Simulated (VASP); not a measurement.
## LaScSi: energy above the fitted minimum against volume, fitted and tested on a withheld row

System: LaScSi, 2 La, 2 Sc and 2 Si in the cell, space group I4/mmm. From the study “LaScSi: structure and properties in VASP”.

Method: Birch-Murnaghan fit, r2SCAN; plane waves and PAW (VASP 6.6.1). Spin-orbit coupling is left out, and with elements this heavy it would split and shift bands near the Fermi level. The k-sampling is coarse for a metal, so the Fermi level, pressures and the shape of the cell carry errors. No search among competing phases was made, and a listed structure need not be the one stable at ambient conditions. All values are for a static lattice at zero temperature.

Computed values, one withheld:

```csv
volume (Å³/atom),energy above the fitted minimum (eV/atom)
23.991,0.02115
24.501,?
25.012,0.00215
25.522,-0.00001
26.032,0.00219
26.543,0.00832
27.053,0.01803
```

**Question.** Fit the rows given and predict the energy above the fitted minimum at volume = 24.501 Å³/atom.

**Law.** Energy against volume follows the Birch–Murnaghan form, which is a polynomial in the Eulerian strain: third order, a cubic in t = (V/25.522)^(−2/3) − 1. In symbols, E = c0 + c1 t + c2 t² + c3 t³, with energy above the fitted minimum in eV/atom.

**Fit.** Least squares on 6 rows gives c0 = 2.8736e-6, c1 = -0.0065956, c2 = 12.1727 and c3 = -2.05171.

```csv
volume (Å³/atom),t,computed,fit,computed − fit
23.991,0.042104,0.02115,0.021151,-0.000001
25.012,0.013548,0.00215,0.002143,0.000007
25.522,0,-0.00001,0.000003,-0.000013
26.032,-0.013104,0.00219,0.002184,0.000006
26.543,-0.025811,0.00832,0.008318,0.000002
27.053,-0.038094,0.01803,0.018032,-0.000002
```

The slope vanishes at t = 2.71e-4, so the minimum lies at V = 25.522 × (1 + t)^(−3/2) = 25.51 Å³/atom. There B = V d²E/dV² = (4/9)(1 + t)² (d²E/dt²) / V = 68 GPa.

**Prediction.** At volume = 24.501 Å³/atom, t = 0.027592, so the law predicts 0.009045 eV/atom. The computed value is 0.00904 eV/atom, within one unit of its last digit of the prediction. The row lies between fitted rows, so this is an interpolation. The miss is of the size of the rounding of the printed values.

Wall times in the study that this comes from, which may hold more runs than are used here (VASP, r2SCAN, LaScSi, 6 atoms, cutoff 400 eV), all on 4 MPI ranks of Intel Xeon 6975P-C (Granite Rapids), shared host:

| run | k-mesh | runs | wall time |
| --- | --- | --- | --- |
| cell relaxation | 5×5×5 | 1 | 3.6 min |
| SCF | 5×5×5 | 8 | 36 to 49 s each |
| SCF and bands | 5×5×5 | 1 | 5.9 min |
| SCF and DOS | 7×7×7 | 1 | 82 s |
| SCF and optical response | 7×7×7 | 1 | 2.2 min |

[Lines on the potential files, build, host, timing and source positions are cut from VASP's logs without a mark.]

[Logs are printed without paths, hosts, clocks, repeated set-up lines and the standing remarks that a program may print on its own settings, such as how far it seeks lower states.]

[Hosts, paths, dates, database ids (printed as entryN), source tags and the programs' standing remarks are cut or masked in the printed files.]

[A measured line is paired with the nearest computed mode of its activity, which favours agreement.]

[In band tables of VASP the shares of atoms and orbitals are scaled to a sum of 1 inside the atoms' spheres.]
